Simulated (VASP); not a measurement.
# CrCuO4: structure and properties in VASP, part 2 of 10

Aim: relax CrCuO4 with PBEsol + D3(BJ) + U, compute its properties on that cell and hold them against experiment. Left out of this account: 1 further run (relaxation: it shows nothing beyond the runs told). The start is a computed cell from the Materials Project.

VASP 6.6.1; PBEsol with D3(BJ), DFT+U (Cr d 4 eV, Cu d 4 eV), spin-polarised from a ferromagnetic start; plane waves and PAW (Cr_pv, Cu, O).

So far: The structure; First try; Relaxing cell and atoms (PBEsol + D3(BJ) + U).

## Step 3: Relaxing cell and atoms (PBEsol + D3(BJ) + U) (continued)

Parts of OUTCAR (step 3):

```text
ion  position               nearest neighbor table
   1  0.633  0.367  0.250-  10 1.61  12 1.61   6 1.76   7 1.76
   2  0.367  0.633  0.750-   9 1.61  11 1.61   5 1.76   8 1.76
   3  0.000  0.000  0.500-   5 1.98   6 1.98   7 1.98   8 1.98  10 2.38  11 2.38
   4  0.000  0.000  0.000-   5 1.98   6 1.98   7 1.98   8 1.98   9 2.38  12 2.38
   5  0.741  0.785  0.750-   2 1.76   3 1.98   4 1.98
   6  0.259  0.215  0.250-   1 1.76   3 1.98   4 1.98
   7  0.785  0.741  0.250-   1 1.76   3 1.98   4 1.98
   8  0.215  0.259  0.750-   2 1.76   3 1.98   4 1.98
   9  0.263  0.737  0.970-   2 1.61   4 2.38
  10  0.737  0.263  0.470-   1 1.61   3 2.38
  11  0.263  0.737  0.530-   2 1.61   3 2.38
  12  0.737  0.263  0.030-   1 1.61   4 2.38

  LATTYP: Found a base centered orthorhombic cell.
 ALAT       =     5.4831540000
 B/A-ratio  =     1.6439775356
 C/A-ratio  =     1.0865175408

 Subroutine GETGRP returns: Found  8 space group operations
 (whereof  4 operations were pure point group operations)

The static configuration has the point symmetry C_2h.
 The point group associated with its full space group is D_2h.

 Found     27 irreducible k-points:

   k-points           NKPTS =     27   k-points in BZ     NKDIM =     27   number of bands    NBANDS=     70

   dimension x,y,z NGX =    40 NGY =   40 NGZ =   48
   dimension x,y,z NGXF=    80 NGYF=   80 NGZF=   96

   ENCUT  =  520.0 eV  38.22 Ry    6.18 a.u.   9.81  9.81 11.08*2*pi/ulx,y,z

   NELECT =      94.0000    total number of electrons

 k-points in reciprocal lattice and weights: Automatic mesh
   0.00000000  0.00000000  0.00000000       0.010
   0.20000000  0.00000000  0.00000000       0.040
   0.40000000  0.00000000  0.00000000       0.040
   0.20000000  0.20000000  0.00000000       0.020
   0.40000000  0.20000000  0.00000000       0.040
  -0.40000000  0.20000000  0.00000000       0.040
  -0.20000000  0.20000000  0.00000000       0.020
   0.40000000  0.40000000  0.00000000       0.020
  -0.40000000  0.40000000  0.00000000       0.020
[...]
0.40000000  0.40000000  0.50000000       0.020
  -0.40000000  0.40000000  0.50000000       0.020

 Edisp (eV)   -1.96129

atom =   1  type =  1  l = 2

 onsite density matrix

spin component  1

  0.4645  0.0000  0.0000  0.0000  0.0000
  0.0000  0.5779  0.0000  0.0000 -0.0000
  0.0000  0.0000  0.4942  0.0000 -0.0606
  0.0000  0.0000  0.0000  0.3755 -0.0000
  0.0000 -0.0000 -0.0606 -0.0000  0.3959

spin component  2

  0.4447  0.0000  0.0000 -0.0000  0.0000
  0.0000  0.5791  0.0000  0.0000 -0.0000
  0.0000  0.0000  0.4946  0.0000 -0.0618
 -0.0000  0.0000  0.0000  0.3735  0.0000
  0.0000 -0.0000 -0.0618  0.0000  0.4094

 occupancies and eigenvectors

  o =  0.3671  v =  0.0000 -0.0000  0.4300 -0.0000  0.9028  0.0000  0.0000  0.0000  0.0000  0.0000      0.0000  0.0000  0.0000  0.0000  0.0000  0.0000  0.0000  0.0000  0.0000  0.0000
  o =  0.3735  v =  0.0000  0.0000  0.0000  0.0000  0.0000  0.0000 -0.0000 -0.0000  1.0000 -0.0000      0.0000  0.0000  0.0000  0.0000  0.0000  0.0000  0.0000  0.0000  0.0000  0.0000
  o =  0.3755  v =  0.0000 -0.0000 -0.0000 -1.0000 -0.0000  0.0000  0.0000  0.0000  0.0000  0.0000      0.0000  0.0000  0.0000  0.0000  0.0000  0.0000  0.0000  0.0000  0.0000  0.0000
  o =  0.3769  v =  0.0000  0.0000  0.0000  0.0000  0.0000  0.0000 -0.0000 -0.4649 -0.0000 -0.8854      0.0000  0.0000  0.0000  0.0000  0.0000  0.0000  0.0000  0.0000  0.0000  0.0000
  o =  0.4447  v =  0.0000  0.0000  0.0000  0.0000  0.0000  1.0000  0.0000  0.0000  0.0000  0.0000      0.0000  0.0000  0.0000  0.0000  0.0000  0.0000  0.0000  0.0000  0.0000  0.0000
  o =  0.4645  v =  1.0000  0.0000  0.0000  0.0000  0.0000  0.0000  0.0000  0.0000  0.0000  0.0000      0.0000  0.0000  0.0000  0.0000  0.0000  0.0000  0.0000  0.0000  0.0000  0.0000
  o =  0.5231  v =  0.0000 -0.0000  0.9028  0.0000 -0.4300  0.0000  0.0000  0.0000  0.0000  0.0000      0.0000  0.0000  0.0000  0.0000  0.0000  0.0000  0.0000  0.0000  0.0000  0.0000
  o =  0.5270  v =  0.0000  0.0000  0.0000  0.0000  0.0000  0.0000  0.0000  0.8854 -0.0000 -0.4649      0.0000  0.0000  0.0000  0.0000  0.0000  0.0000  0.0000  0.0000  0.0000  0.0000
  o =  0.5779  v =  0.0000 -1.0000 -0.0000  0.0000  0.0000  0.0000  0.0000  0.0000  0.0000  0.0000      0.0000  0.0000  0.0000  0.0000  0.0000  0.0000  0.0000  0.0000  0.0000  0.0000
  o =  0.5791  v =  0.0000  0.0000  0.0000  0.0000  0.0000  0.0000 -1.0000  0.0000 -0.0000 -0.0000      0.0000  0.0000  0.0000  0.0000  0.0000  0.0000  0.0000  0.0000  0.0000  0.0000

atom =   2  type =  1  l = 2

 onsite density matrix

spin component  1

spin component  2

 occupancies and eigenvectors

  o =  0.3671  v =  0.0000 -0.0000  0.4300  0.0000  0.9028  0.0000  0.0000  0.0000  0.0000  0.0000      0.0000  0.0000  0.0000  0.0000  0.0000  0.0000  0.0000  0.0000  0.0000  0.0000
  o =  0.3735  v =  0.0000  0.0000  0.0000  0.0000  0.0000  0.0000  0.0000  0.0000  1.0000  0.0000      0.0000  0.0000  0.0000  0.0000  0.0000  0.0000  0.0000  0.0000  0.0000  0.0000
  o =  0.3755  v =  0.0000 -0.0000  0.0000 -1.0000  0.0000  0.0000  0.0000  0.0000  0.0000  0.0000      0.0000  0.0000  0.0000  0.0000  0.0000  0.0000  0.0000  0.0000  0.0000  0.0000
  o =  0.3769  v =  0.0000  0.0000  0.0000  0.0000  0.0000  0.0000  0.0000 -0.4649  0.0000 -0.8854      0.0000  0.0000  0.0000  0.0000  0.0000  0.0000  0.0000  0.0000  0.0000  0.0000
  o =  0.4447  v =  0.0000  0.0000  0.0000  0.0000  0.0000  1.0000  0.0000  0.0000  0.0000  0.0000      0.0000  0.0000  0.0000  0.0000  0.0000  0.0000  0.0000  0.0000  0.0000  0.0000
  o =  0.4645  v =  1.0000  0.0000  0.0000  0.0000  0.0000  0.0000  0.0000  0.0000  0.0000  0.0000      0.0000  0.0000  0.0000  0.0000  0.0000  0.0000  0.0000  0.0000  0.0000  0.0000
  o =  0.5231  v =  0.0000 -0.0000  0.9028  0.0000 -0.4300  0.0000  0.0000  0.0000  0.0000  0.0000      0.0000  0.0000  0.0000  0.0000  0.0000  0.0000  0.0000  0.0000  0.0000  0.0000
  o =  0.5270  v =  0.0000  0.0000  0.0000  0.0000  0.0000  0.0000 -0.0000  0.8854  0.0000 -0.4649      0.0000  0.0000  0.0000  0.0000  0.0000  0.0000  0.0000  0.0000  0.0000  0.0000
  o =  0.5779  v =  0.0000 -1.0000 -0.0000  0.0000 -0.0000  0.0000  0.0000  0.0000  0.0000  0.0000      0.0000  0.0000  0.0000  0.0000  0.0000  0.0000  0.0000  0.0000  0.0000  0.0000
  o =  0.5791  v =  0.0000  0.0000  0.0000  0.0000  0.0000  0.0000 -1.0000 -0.0000  0.0000  0.0000      0.0000  0.0000  0.0000  0.0000  0.0000  0.0000  0.0000  0.0000  0.0000  0.0000

atom =   3  type =  2  l = 2

 onsite density matrix

spin component  1

  0.9703  0.0000  0.0000  0.0057  0.0000
  0.0000  0.9696  0.0017  0.0000  0.0002
  0.0000  0.0017  0.9758  0.0000  0.0016
[...]
o =  0.9692  v =  0.0000  0.9695  0.2447  0.0000 -0.0174  0.0000  0.0000  0.0000  0.0000  0.0000      0.0000  0.0000  0.0000  0.0000  0.0000  0.0000  0.0000  0.0000  0.0000  0.0000
  o =  0.9696  v = -0.9913  0.0000  0.0000 -0.1316  0.0000  0.0000  0.0000  0.0000  0.0000  0.0000      0.0000  0.0000  0.0000  0.0000  0.0000  0.0000  0.0000  0.0000  0.0000  0.0000
  o =  0.9728  v =  0.0000  0.0000  0.0000  0.0000  0.0000  0.0000 -0.1188  0.8911  0.0000  0.4380      0.0000  0.0000  0.0000  0.0000  0.0000  0.0000  0.0000  0.0000  0.0000  0.0000
  o =  0.9747  v =  0.0000  0.0000  0.0000  0.0000  0.0000  0.0000  0.1318 -0.4231  0.0000  0.8965      0.0000  0.0000  0.0000  0.0000  0.0000  0.0000  0.0000  0.0000  0.0000  0.0000
  o =  0.9755  v =  0.0000 -0.2284  0.8744  0.0000 -0.4281  0.0000  0.0000  0.0000  0.0000  0.0000      0.0000  0.0000  0.0000  0.0000  0.0000  0.0000  0.0000  0.0000  0.0000  0.0000
  o =  0.9796  v =  0.0000  0.0895 -0.4190  0.0000 -0.9036  0.0000  0.0000  0.0000  0.0000  0.0000      0.0000  0.0000  0.0000  0.0000  0.0000  0.0000  0.0000  0.0000  0.0000  0.0000
  o =  1.0129  v = -0.1316  0.0000  0.0000  0.9913  0.0000  0.0000  0.0000  0.0000  0.0000  0.0000      0.0000  0.0000  0.0000  0.0000  0.0000  0.0000  0.0000  0.0000  0.0000  0.0000

 average (electrostatic) potential at core
       1 -75.2746       2 -75.2746       3 -67.6722       4 -67.6722       5 -72.3721
       6 -72.3721       7 -72.3721       8 -72.3721       9 -72.4436      10 -72.4436
      11 -72.4436      12 -72.4436

 E-fermi :   2.6826

 spin component 1
 k-point     1 :       0.0000    0.0000    0.0000
  band No.  band energies     occupation
    ...
     44       0.5936      1.00000
     45       1.2320      1.00000
     46       1.4308      1.00000
     47       1.8142      1.00000
     48       1.9955      1.00000
     49       4.1405      0.00000
     50       4.7752      0.00000
     51       4.9605      0.00000
     52       5.0486      0.00000
     53       5.9239      0.00000
    ...

 k-point     2 :       0.2000    0.0000    0.0000
  band No.  band energies     occupation
    ...
     44       0.8106      1.00000
     45       1.2232      1.00000
     46       1.6228      1.00000
     47       1.6399      1.00000
     48       2.0843      1.00000
     49       4.3185      0.00000
     50       4.7623      0.00000
     51       4.8181      0.00000
     52       4.9904      0.00000
     53       5.6423      0.00000
    ...

 k-point     3 :       0.4000    0.0000    0.0000
  band No.  band energies     occupation
    ...
     44       0.8046      1.00000
     45       1.3745      1.00000
     46       1.5255      1.00000
     47       1.8215      1.00000
     48       2.1583      1.00000
     49       4.5636      0.00000
     50       4.5740      0.00000
     51       4.7986      0.00000
     52       4.8467      0.00000
     53       5.3582      0.00000
    ...

 k-point     4 :       0.2000    0.2000    0.0000
  band No.  band energies     occupation
    ...
     44       0.7591      1.00000
     45       1.3658      1.00000
     46       1.4416      1.00000
     47       1.7831      1.00000
     48       2.1560      1.00000
     49       4.5537      0.00000
     50       4.6650      0.00000
     51       4.7422      0.00000
     52       4.8238      0.00000
     53       5.3395      0.00000
    ...

 k-point     5 :       0.4000    0.2000    0.0000
  band No.  band energies     occupation
    ...
     44       0.8158      1.00000
     45       1.3451      1.00000
     46       1.5432      1.00000
     47       1.9104      1.00000
     48       2.1578      1.00000
     49       4.4633      0.00000
     50       4.6379      0.00000
     51       4.7749      0.00000
     52       4.8542      0.00000
     53       5.3098      0.00000
    ...

 k-point     6 :      -0.4000    0.2000    0.0000
  band No.  band energies     occupation
    ...
     44       0.8500      1.00000
     45       1.1851      1.00000
     46       1.7258      1.00000
     47       1.8701      1.00000
     48       2.2017      1.00000
     49       4.4865      0.00000
     50       4.4879      0.00000
     51       4.8154      0.00000
     52       5.1024      0.00000
     53       5.5953      0.00000
    ...

 Edisp (eV)   -1.96145

  Total       0.02392     0.01841     0.01456     0.00000     0.00000     0.00000
  in kB       0.28359     0.21830     0.17266     0.00000     0.00000     0.00000
  external pressure =        0.22 kB  Pullay stress =        0.00 kB

  energy-cutoff  :      520.00
  volume of cell :      135.11
      direct lattice vectors                 reciprocal lattice vectors
     2.698658062 -4.311355331  0.000000000     0.185277271 -0.115972812 -0.000000000
     2.698658062  4.311355331 -0.000000000     0.185277271  0.115972812  0.000000000
     0.000000000 -0.000000000  5.806433758     0.000000000  0.000000000  0.172222752

 POSITION                                       TOTAL-FORCE (eV/Angst)
 -----------------------------------------------------------------------------------
      2.69866     -1.13282      1.45161         0.000000     -0.003397     -0.000000
      2.69866      1.13282      4.35483         0.000000      0.003397     -0.000000
      0.00000     -0.00000      2.90322         0.000000      0.000000     -0.000000
      0.00000     -0.00000      0.00000         0.000000     -0.000000     -0.000000
      4.11614      0.15477      4.35483        -0.005024     -0.003298     -0.000000
      1.28117     -0.15477      1.45161         0.005024      0.003298     -0.000000
      4.11614     -0.15477      1.45161        -0.005024      0.003298     -0.000000
      1.28117      0.15477      4.35483         0.005024     -0.003298     -0.000000
      2.69866      2.05634      5.65388         0.000000     -0.005456      0.005007
      2.69866     -2.05634      2.75067         0.000000      0.005456      0.005007
      2.69866      2.05634      3.05577         0.000000     -0.005456     -0.005007
      2.69866     -2.05634      0.15255         0.000000      0.005456     -0.005007
 -----------------------------------------------------------------------------------
    total drift:                               -0.000000     -0.000000      0.000000

  FREE ENERGIE OF THE ION-ELECTRON SYSTEM (eV)
  ---------------------------------------------------
  free  energy   TOTEN  =       -76.6480353480 eV

  energy  without entropy=      -76.6480353480  energy(sigma->0) =      -76.64803535

 reached required accuracy - stopping structural energy minimisation

 total charge
# of ion       s       p       d       tot
------------------------------------------
    1        0.544   6.719   4.545  11.807
    2        0.544   6.719   4.545  11.807
    3        0.348   0.408   9.120   9.876
    4        0.348   0.408   9.120   9.876
    5        1.564   3.437   0.000   5.001
    6        1.564   3.437   0.000   5.001
    7        1.564   3.437   0.000   5.001
    8        1.564   3.437   0.000   5.001
    9        1.602   3.339   0.000   4.940
   10        1.602   3.339   0.000   4.940
   11        1.602   3.339   0.000   4.940
   12        1.602   3.339   0.000   4.940
--------------------------------------------------
tot         14.448  41.356  27.330  83.133

 magnetization (x)
# of ion       s       p       d       tot
------------------------------------------
    1        0.002   0.006   0.007   0.015
    2        0.002   0.006   0.007   0.015
    3       -0.002  -0.001   0.673   0.670
    4       -0.002  -0.001   0.673   0.670
    5        0.009   0.093   0.000   0.102
    6        0.009   0.093   0.000   0.102
    7        0.009   0.093   0.000   0.102
    8        0.009   0.093   0.000   0.102
    9        0.000   0.035   0.000   0.035
   10        0.000   0.035   0.000   0.035
   11        0.000   0.035   0.000   0.035
   12        0.000   0.035   0.000   0.035
--------------------------------------------------
tot          0.038   0.519   1.359   1.916

[... 6 further parts left out ...]
```

The magnetic state follows from one typed start and may not be the lowest. Experiment finds antiferromagnetic order in this phase (below 8.2 K, arxiv:1106.0662), so this ferromagnetic run describes another state. The gap is read on the k-mesh alone, so it is an upper bound where the band edges lie off the mesh. Direct gaps are counted within one spin. The valence top and the conduction bottom belong to opposite spins. The PAW data sets were made with PBE, which is usual practice but a small mismatch for other functionals. After so large a change of volume the plane waves of the start cell no longer fit, so the final stress carries a basis-set error. The run keeps the 8 symmetry operations of its start, so it cannot find a distortion of lower symmetry.

The steps of the relaxation (22 of 38):

```tsv
step	energy less that of the first step (eV)	largest force (eV/Å)	pressure (GPa)	volume (Å³)
1	0.0000	0.8920	-9.05	147.23
3	-0.1765	0.8894	-2.17	142.50
5	-0.2257	0.5217	-0.88	140.02
6	-0.2592	0.2178	0.43	137.21
8	-0.2709	0.1885	-0.68	137.03
10	-0.2782	0.1544	-0.76	136.54
12	-0.2822	0.2616	-0.24	135.90
13	-0.2839	0.1319	-0.22	135.69
15	-0.2846	0.0959	-0.08	135.46
17	-0.2861	0.0738	0.44	135.03
19	-0.2867	0.0285	0.06	135.08
20	-0.2868	0.0203	0.01	135.11
22	-0.2869	0.0629	0.01	135.17
24	-0.2873	0.0360	-0.11	135.22
26	-0.2876	0.0284	0.04	135.21
27	-0.2876	0.0312	-0.10	135.20
29	-0.2877	0.0455	0.05	135.16
31	-0.2878	0.0209	0.10	135.08
33	-0.2879	0.0130	0.01	135.13
34	-0.2879	0.0142	-0.06	135.14
36	-0.2879	0.0420	-0.02	135.13
38	-0.2880	0.0074	0.02	135.11
```

```tsv
conventional cell, symmetrised	before	after	change
a (Å)	5.483	5.397	-1.6 %
b (Å)	9.014	8.623	-4.3 %
c (Å)	5.958	5.806	-2.5 %
volume (Å³/atom)	12.27	11.26	-8.2 %
```

The atoms that moved most (Å, as changes of fractional coordinates times the final cell):

```tsv
atom	dx	dy	dz	length
O8	0.005	-0.035	0.000	0.035
O6	0.005	0.035	0.000	0.035
O7	-0.005	0.035	0.000	0.035
O5	-0.005	-0.035	0.000	0.035
O12	0.000	-0.010	-0.024	0.026
O10	0.000	-0.010	0.024	0.026
O11	0.000	0.010	-0.024	0.026
O9	0.000	0.010	0.024	0.026
```

The relaxed structure:

```xyz
12
Lattice="2.6987 -4.3114 0.0000 2.6987 4.3114 0.0000 0.0000 0.0000 5.8064" Properties=species:S:1:pos:R:3 pbc="T T T"
Cr    2.6987   -1.1328    1.4516
Cr    2.6987    1.1328    4.3548
Cu    0.0000    0.0000    2.9032
Cu    0.0000    0.0000    0.0000
O     4.1161    0.1548    4.3548
O     1.2812   -0.1548    1.4516
O     4.1161   -0.1548    1.4516
O     1.2812    0.1548    4.3548
O     2.6987    2.0563    5.6539
O     2.6987   -2.0563    2.7507
O     2.6987    2.0563    3.0558
O     2.6987   -2.0563    0.1525
```

Numbers from this step:

| Item | Value |
| --- | --- |
| electrons | 94 |
| bands | 70 |
| irreducible k-points | 27 |
| symmetry operations | 8 |
| free energy (TOTEN) | -76.6480 eV |
| Fermi energy | 2.683 eV |
| pressure | 0.02249 GPa |
| moment of the cell, from the last line of the log | 2 μB |
| metallic | no |
| valence top at k | -0.4, 0.4, 0 |
| conduction bottom at k | 0, 0, 0.5 |
| least direct gap on the k-mesh, within one spin | 1.284 eV |
| SCF cycles over all ionic steps | 290 |
| gap on the k-mesh | 1.089 eV |

Spin moment in the PAW sphere by atom:

```tsv
atom	spin moment in the PAW sphere (μB)
Cr1	0.015
Cr2	0.015
Cu3	0.670
Cu4	0.670
O5	0.102
O6	0.102
O7	0.102
O8	0.102
O9	0.035
O10	0.035
O11	0.035
O12	0.035
```

It ends with a largest force of 0.007 eV/Å and a pressure of 0.02 GPa.

Measured cost of this study's runs, whether or not they are used above (VASP, PBEsol+U+D3(BJ), spin-polarised, CrCuO4, 12 atoms, cutoff 520 eV), all on 8 MPI ranks of AMD EPYC 7R43 (Zen 3), shared host:

| run | k-mesh | runs | wall time |
| --- | --- | --- | --- |
| cell relaxation | 5×5×4 | 2 | 4.4 to 45 min each |
| SCF | 5×5×4 | 1 | 7.2 min |
| SCF and bands | 5×5×4 | 1 | 13 min |
| SCF and DOS | 7×7×6 | 1 | 13 min |
| finite displacements | 5×5×4 | 1 | 50 min |
| SCF and optical response | 7×7×6 | 1 | 15 min |
| SCF and field gradients | 5×5×4 | 1 | 3.5 min |

(Part 2 of 10 ends here.)

[Lines on the potential files, build, host, timing and source positions are cut from VASP's logs without a mark.]

[Logs are printed without paths, hosts, clocks, repeated set-up lines and the standing remarks that a program may print on its own settings, such as how far it seeks lower states.]

[Hosts, paths, dates, database ids (printed as entryN), source tags and the programs' standing remarks are cut or masked in the printed files.]

[A measured line is paired with the nearest computed mode of its activity, which favours agreement.]

[In band tables of VASP the shares of atoms and orbitals are scaled to a sum of 1 inside the atoms' spheres.]
